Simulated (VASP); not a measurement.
# Li3AlH6 (R-3) in VASP: single point with r2SCAN

Aim: the single point of Li3AlH6 with r2SCAN.

Everything below comes from runs of VASP 6.6.1. Logs are shortened: lines on timing, memory, paths and dates and some standing lists are left out, and cuts for length are marked.

**1. The cell of the first run**

Symmetry: R-3, No. 148, trigonal system. The conventional cell has a = 7.982 Å, b = 7.982 Å, c = 9.408 Å, α = 90.00°, β = 90.00°, γ = 120.00°. Within 2.5 Å of Li (site symmetry 1) lie 6 H at 1.89 to 2.07 Å. Within 2.3 Å of Al (site symmetry -3) lie 6 H at 1.74 Å. Within 2.3 Å of Al (site symmetry -3) lie 6 H at 1.73 Å. Within 2.4 Å of H (site symmetry 1) lie 1 Al at 1.73 Å and 3 Li at 1.92 to 2.03 Å and 2 H at 2.38 Å. Within 2.4 Å of H (site symmetry 1) lie 1 Al at 1.74 Å and 3 Li at 1.89 to 2.07 Å and 2 H at 2.38 Å.

**2. Single point, r2SCAN**

POSCAR reads:

```
Li3AlH6
1.0
    3.9908399395      2.3041126804      3.1360994164
   -3.9908399395      2.3041126804      3.1360994164
    0.0000000000     -4.6082248597      3.1360997845
Li Al H
6 2 12
Direct
    0.7492066554      0.5668017489      0.0608968183
    0.0608968183      0.7492066554      0.5668017489
    0.2507933446      0.4331982511      0.9391031817
    0.9391031817      0.2507933446      0.4331982511
    0.5668017489      0.0608968183      0.7492066554
    0.4331982511      0.9391031817      0.2507933446
    0.5000000000      0.5000000000      0.5000000000
    0.0000000000      0.0000000000      0.0000000000
    0.0890572528      0.9518255154      0.2943517980
    0.9109427472      0.0481744846      0.7056482020
    0.2055400089      0.4269076589      0.5684560625
    0.5684560625      0.2055400089      0.4269076589
    0.4269076589      0.5684560625      0.2055400089
    0.7944599911      0.5730923411      0.4315439375
    0.4315439375      0.7944599911      0.5730923411
    0.5730923411      0.4315439375      0.7944599911
    0.7056482020      0.9109427472      0.0481744846
    0.9518255154      0.2943517980      0.0890572528
    0.2943517980      0.0890572528      0.9518255154
    0.0481744846      0.7056482020      0.9109427472
```

INCAR.step1 reads:

```
ALGO = Normal
EDIFF = 1E-4
ENCUT = 520
GGA = PE
ISMEAR = 0
LASPH = True
LCHARG = False
LREAL = Auto
LWAVE = True
NBANDS = 34
NELM = 100
PREC = Accurate
SIGMA = 0.02
```

INCAR.step2 reads:

```
ALGO = Normal
EDIFF = 1E-6
ENCUT = 520
ISIF = 2
ISMEAR = 0
ISTART = 1
LASPH = True
LCHARG = False
LMIXTAU = True
LREAL = Auto
LWAVE = False
METAGGA = R2SCAN
NBANDS = 34
NELM = 100
PREC = Accurate
SIGMA = 0.02
```

KPOINTS reads:

```
k-points
0
Gamma
  6 6 6
```

Potentials or basis: VASP PAW PBE potentials, release 64 (Li_sv, Al, H).

Run with:

```sh
cat potpaw_PBE.64/Li_sv/POTCAR potpaw_PBE.64/Al/POTCAR potpaw_PBE.64/H/POTCAR > POTCAR
cp INCAR.step1 INCAR
mpirun -np 1 vasp_std > vasp.out
cp INCAR.step2 INCAR
mpirun -np 1 vasp_std > vasp.out
```

OUTCAR:

```text
EDIFF = 1E-6
   ENCUT = 520
   ISIF = 2
   ISMEAR = 0
   ISTART = 1
   LASPH = True
   LREAL = Auto
   METAGGA = R2SCAN
   NELM = 100
   PREC = Accurate

 ion  position               nearest neighbor table
   1  0.749  0.567  0.061-   8 2.79   7 2.87
   2  0.061  0.749  0.567-   8 2.79   7 2.87
   3  0.251  0.433  0.939-   8 2.79   7 2.87
   4  0.939  0.251  0.433-   8 2.79   7 2.87
   5  0.567  0.061  0.749-   8 2.79   7 2.87
   6  0.433  0.939  0.251-   8 2.79   7 2.87
   7  0.500  0.500  0.500-  13 1.74  16 1.74  15 1.74  12 1.74  11 1.74  14 1.74   1 2.87   3 2.87
                             2 2.87   4 2.87   5 2.87   6 2.87
   8  0.000  0.000  0.000-   9 1.73  10 1.73  18 1.73  20 1.73  19 1.73  17 1.73   2 2.79   4 2.79
                             5 2.79   6 2.79   3 2.79   1 2.79
   9  0.089  0.952  0.294-   8 1.73
  10  0.911  0.048  0.706-   8 1.73
  11  0.206  0.427  0.568-   7 1.74
  12  0.568  0.206  0.427-   7 1.74
  13  0.427  0.568  0.206-   7 1.74
  14  0.794  0.573  0.432-   7 1.74
  15  0.432  0.794  0.573-   7 1.74
  16  0.573  0.432  0.794-   7 1.74
  17  0.706  0.911  0.048-   8 1.73
  18  0.952  0.294  0.089-   8 1.73
  19  0.294  0.089  0.952-   8 1.73
  20  0.048  0.706  0.911-   8 1.73

  LATTYP: Found a trigonal (rhomboedric) cell.
 ALAT       =     5.5741239864
 COS(alpha) =    -0.0251923723

  Lattice vectors:

 A1 = (   3.9908399395,   2.3041126804,   3.1360994164)
 A2 = (  -3.9908399395,   2.3041126804,   3.1360994164)
 A3 = (   0.0000000000,  -4.6082248597,   3.1360997845)

Analysis of symmetry for initial positions (statically):
=====================================================================
 Subroutine PRICEL returns:
 Original cell was already a primitive cell.

 Routine SETGRP: Setting up the symmetry group for a
 trigonal (rhombohedral) supercell.

 Subroutine GETGRP returns: Found  6 space group operations
 (whereof  6 operations were pure point group operations)
 out of a pool of 12 trial point group operations.

The static configuration has the point symmetry S_6 .

Analysis of symmetry for dynamics (positions and initial velocities):
=====================================================================
 Subroutine PRICEL returns:
 Original cell was already a primitive cell.

 Routine SETGRP: Setting up the symmetry group for a
 trigonal (rhombohedral) supercell.

 Subroutine GETGRP returns: Found  6 space group operations
 (whereof  6 operations were pure point group operations)
 out of a pool of 12 trial point group operations.

The dynamic configuration has the point symmetry S_6 .

 Subroutine INISYM returns: Found  6 space group operations
 (whereof  6 operations are pure point group operations),
 and found     1 'primitive' translations

----------------------------------------------------------------------------------------

                                     Primitive cell

  volume of cell :     173.0251

  direct lattice vectors                    reciprocal lattice vectors
     3.990839939  2.304112680  3.136099416     0.125286909  0.072334436  0.106289139
    -3.990839939  2.304112680  3.136099416    -0.125286909  0.072334436  0.106289139
     0.000000000 -4.608224860  3.136099784     0.000000000 -0.144668856  0.106289151

  length of vectors
     5.574123986  5.574123986  5.574123986     0.179517301  0.179517301  0.179517301

  position of ions in fractional coordinates (direct lattice)
     0.749206655  0.566801749  0.060896818
     0.060896818  0.749206655  0.566801749
     0.250793345  0.433198251  0.939103182
     0.939103182  0.250793345  0.433198251
     0.566801749  0.060896818  0.749206655
     0.433198251  0.939103182  0.250793345
[... 12 lines left out ...]
     0.294351798  0.089057253  0.951825515
     0.048174485  0.705648202  0.910942747

  ion indices of the primitive-cell ions
   primitive index   ion index
                 1           1
                 2           2
                 3           3
                 4           4
                 5           5
                 6           6
[... 12 lines left out ...]
                19          19
                20          20

----------------------------------------------------------------------------------------

 KPOINTS: k-points

Automatic generation of k-mesh.
 Grid dimensions read from file:
 generate k-points for:    6    6    6

 Generating k-lattice:

  Cartesian coordinates                     Fractional coordinates (reciprocal lattice)
     0.020881151  0.012055739  0.017714857     0.166666667  0.000000000  0.000000000
    -0.020881151  0.012055739  0.017714857     0.000000000  0.166666667  0.000000000
     0.000000000 -0.024111476  0.017714859     0.000000000  0.000000000  0.166666667

  Length of vectors
     0.029919550  0.029919550  0.029919550

  Shift w.r.t. Gamma in fractional coordinates (k-lattice)
     0.000000000  0.000000000  0.000000000

 Subroutine IBZKPT returns following result:
 ===========================================

 Found     40 irreducible k-points:

 Following reciprocal coordinates:
            Coordinates               Weight
  0.000000  0.000000  0.000000      1.000000
  0.166667  0.000000  0.000000      6.000000
  0.333333  0.000000  0.000000      6.000000
  0.500000  0.000000  0.000000      3.000000
  0.166667  0.166667  0.000000      6.000000
  0.333333  0.166667  0.000000      6.000000
[... 16 lines left out ...]
  0.333333  0.333333  0.166667      6.000000
  0.500000  0.333333  0.166667      6.000000
 [... further k-points ...]
   k-points           NKPTS =     40   k-points in BZ     NKDIM =     40   number of bands    NBANDS=     34
   number of dos      NEDOS =    301   number of ions     NIONS =     20
   total plane-waves  NPLWV =  74088
   dimension x,y,z NGX =    42 NGY =   42 NGZ =   42
   dimension x,y,z NGXF=    84 NGYF=   84 NGZF=   84
   ions per type =               6   2  12
   NGX,Y,Z   is equivalent  to a cutoff of  12.53, 12.53, 12.53 a.u.
   NGXF,Y,Z  is equivalent  to a cutoff of  25.05, 25.05, 25.05 a.u.
 SYSTEM =  unknown system
   PREC   = accura    normal or accurate (medium, high low for compatibility)
   ISTART =      1    job   : 0-new  1-cont  2-samecut
   ICHARG =      0    charge: 1-file 2-atom 10-const
   ISPIN  =      1    spin polarized calculation?
   LNONCOLLINEAR =      F non collinear calculations
   LSORBIT =      F    spin-orbit coupling
   LASPH  =      T    aspherical Exc in radial PAW
   ENCUT  =  520.0 eV  38.22 Ry    6.18 a.u.  10.36 10.36 10.36*2*pi/ulx,y,z
   NELM   =    100;   NELMIN=  2; NELMDL=  0     # of ELM steps
   EDIFF  = 0.1E-05   stopping-criterion for ELM
   LREAL  =      T    real-space projection
   EDIFFG = 0.1E-04   stopping-criterion for IOM
   NSW    =      0    number of steps for IOM
   IBRION =     -1    ionic relax: 0-MD 1-quasi-New 2-CG
   NFREE  =      0    steps in history (QN), initial steepest desc. (CG)
   ISIF   =      2    stress and relaxation
   ISYM   =      2    0-nonsym 1-usesym 2-fastsym
   POTIM  = 0.5000    time-step for ionic-motion
   TEBEG  =    0.0;   TEEND  =   0.0 temperature during run
   PSTRESS=    0.0 pullay stress
   NELECT =      36.0000    total number of electrons
   NUPDOWN=      -1.0000    fix difference up-down
   EMIN   =  10.00;   EMAX   =-10.00  energy-range for DOS
   EFERMI =   0.00;   METHOD = LEGACY
   ISMEAR =     0;   SIGMA  =   0.02  broadening in eV -4-tet -1-fermi 0-gaus
   EFERMI_NEDOS =   21; number of points for ismear=-14 and -15
   IALGO  =     38    algorithm
   IMIX   =      4    mixing-type and parameters
     AMIX     =   0.40;   BMIX     =  1.00
     AMIX_MAG =   1.60;   BMIX_MAG =  1.00
  volume/ion in A,a.u.               =       8.65        58.38
  Fermi-wavevector in a.u.,A,eV,Ry     =   0.970076  1.833179 12.803740  0.941048
  Thomas-Fermi vector in A             =   2.100182
   LORBIT       =      0    0 simple, 1 ext, 2 COOP (PROOUT), +10 PAW based schemes
   METAGGA = R2SCAN    functional components
   LHFCALC =     F    Hartree Fock is set to
   AEXX    =    0.0000 exact exchange contribution
   IVDW    =     0    specifies the selected vdW correction
   LEPSILON=     F    determine dielectric tensor
   LRPA    =     F    only Hartree local field effects (RPA)
 non-spin polarized calculation
 Gauss-broadening in eV      SIGMA  =   0.02
  energy-cutoff  :      520.00
  volume of cell :      173.03
 maximum number of plane-waves:      4683
 NGX is ok and might be reduce to    42
   NGX = 21   NGY = 21   NGZ = 21

 number of electron      35.9999974 magnetization

 Free energy of the ion-electron system (eV)
  ---------------------------------------------------
  ext. energy  EPLUGINS =         0.00000000
  ---------------------------------------------------
  free energy    TOTEN  =       -76.33052973 eV

  energy without entropy =      -76.33052973  energy(sigma->0) =      -76.33052973

 E-fermi :   0.4116     XC(G=0):  -8.6592

 val. band max:        0.2335902296   @ k =   0.5000   0.5000   0.3333
 cond. band min:       4.4742455604   @ k =   0.3333   0.3333   0.1667
 fundamental gap:      4.2406553308
 Fermi energy:         0.4115649966

 k-point     1 :       0.0000    0.0000    0.0000
  band No.  band energies     occupation
      1     -45.7808      2.00000
      2     -45.7706      2.00000
      3     -45.7706      2.00000
      4     -45.7660      2.00000
      5     -45.7660      2.00000
      6     -45.7613      2.00000
[... 22 lines left out ...]
     29       9.1135      0.00000
     30       9.1926      0.00000

 k-point     2 :       0.1667    0.0000    0.0000
  band No.  band energies     occupation
      1     -45.7803      2.00000
      2     -45.7716      2.00000
      3     -45.7703      2.00000
      4     -45.7662      2.00000
      5     -45.7654      2.00000
      6     -45.7616      2.00000
[... 22 lines left out ...]
     29       8.5530      0.00000
     30       9.5130      0.00000

 k-point     3 :       0.3333    0.0000    0.0000
  band No.  band energies     occupation
      1     -45.7786      2.00000
      2     -45.7737      2.00000
      3     -45.7693      2.00000
      4     -45.7670      2.00000
      5     -45.7644      2.00000
      6     -45.7623      2.00000
[... 22 lines left out ...]
     29       8.7719      0.00000
     30       9.7333      0.00000

 k-point     4 :       0.5000    0.0000    0.0000
  band No.  band energies     occupation
      1     -45.7766      2.00000
      2     -45.7758      2.00000
      3     -45.7682      2.00000
      4     -45.7680      2.00000
      5     -45.7637      2.00000
      6     -45.7628      2.00000
[... 616 lines left out ...]
     29       8.8778      0.00000
     30       9.5791      0.00000

 k-point    23 :       0.3333    0.3333    0.1667
  band No.  band energies     occupation
      1     -45.7765      2.00000
      2     -45.7731      2.00000
      3     -45.7706      2.00000
      4     -45.7671      2.00000
      5     -45.7648      2.00000
      6     -45.7629      2.00000
[... 22 lines left out ...]
     29       8.9921      0.00000
     30       9.4262      0.00000

 k-point    24 :       0.5000    0.3333    0.1667
  band No.  band energies     occupation
      1     -45.7751      2.00000
      2     -45.7739      2.00000
      3     -45.7712      2.00000
      4     -45.7665      2.00000
      5     -45.7652      2.00000
      6     -45.7632      2.00000
[... 22 lines left out ...]
     29       9.0050      0.00000
     30       9.4899      0.00000

 [... further k-points ...]

 [bands above 30 left out]

------------------------ aborting loop because EDIFF is reached ----------------------------------------

  FORCE on cell =-STRESS in cart. coord.  units (eV):
  Direction    XX          YY          ZZ          XY          YZ          ZX
  --------------------------------------------------------------------------------------
  -------------------------------------------------------------------------------------
  Total       -0.3334916     -0.3334916     -0.3413228     -0.0000001     -0.0000000     -0.0000000
  in kB       -3.0880652     -3.0880652     -3.1605797     -0.0000011     -0.0000000     -0.0000000
  external PRESSURE =      -3.1122367 kB  Pullay stress =       0.0000000 kB

 VOLUME and BASIS-vectors are now :
 -----------------------------------------------------------------------------
  energy-cutoff  :      520.00
  volume of cell :      173.03
      direct lattice vectors                 reciprocal lattice vectors
     3.990839939  2.304112680  3.136099416     0.125286909  0.072334436  0.106289139
    -3.990839939  2.304112680  3.136099416    -0.125286909  0.072334436  0.106289139
     0.000000000 -4.608224860  3.136099784     0.000000000 -0.144668856  0.106289151

 POSITION                                       TOTAL-FORCE (eV/Angst)
 -----------------------------------------------------------------------------------
      0.72795      2.75161      4.31811         0.009969      0.014554      0.020485
     -2.74693     -0.74538      4.31811        -0.017589      0.001357      0.020485
     -0.72795     -2.75160      5.09019        -0.009969     -0.014554     -0.020485
      2.74693      0.74538      5.09019         0.017589     -0.001357     -0.020485
      2.01899     -2.00622      4.31811         0.007619     -0.015910      0.020485
     -2.01899      2.00623      5.09019        -0.007619      0.015910     -0.020485
[... 12 lines left out ...]
      0.81930     -3.50281      4.18743         0.005727      0.002630      0.000212
     -2.62387     -2.46094      5.22087         0.005142     -0.003645     -0.000212
 -----------------------------------------------------------------------------------
    total drift:                                0.000000     -0.000000      0.000000

  FREE ENERGIE OF THE ION-ELECTRON SYSTEM (eV)
  ---------------------------------------------------
  free  energy   TOTEN  =       -76.3305297302 eV

  energy  without entropy=      -76.3305297302  energy(sigma->0) =      -76.33052973
```

Wall time 16 min (1 thread of Intel Xeon Platinum 8259CL at 2.50GHz (Skylake/Cascade Lake), shared host); peak memory 0.36 GiB.

Results:

- Free energy: -76.3305 eV
- Largest force: 0.027 eV/Å
- Band gap on the k mesh: 4.24 eV (least direct gap 4.48 eV)

Forces in eV/Å, atoms in the order of the input:
```
Li   0.010  0.015  0.020
Li  -0.018  0.001  0.020
Li  -0.010 -0.015 -0.020
Li   0.018 -0.001 -0.020
Li   0.008 -0.016  0.020
Li  -0.008  0.016 -0.020
Al   0.000  0.000  0.000
Al   0.000  0.000  0.000
H   -0.001 -0.006  0.000
H    0.001  0.006  0.000
H   -0.008  0.000  0.004
H    0.004 -0.007  0.004
H    0.004  0.007  0.004
H    0.008  0.000 -0.004
H   -0.004  0.007 -0.004
H   -0.004 -0.007 -0.004
H   -0.006 -0.003  0.000
H   -0.005  0.004  0.000
H    0.006  0.003  0.000
H    0.005 -0.004  0.000
```

Caveat: the cutoff is under 1.25 times the usual one of these potentials, so pressure, stress and relaxed cells hold a basis-set (Pulay) error; the PAW data sets were made with another functional, which shifts forces and pressure a little. A k mesh can miss the band edges.
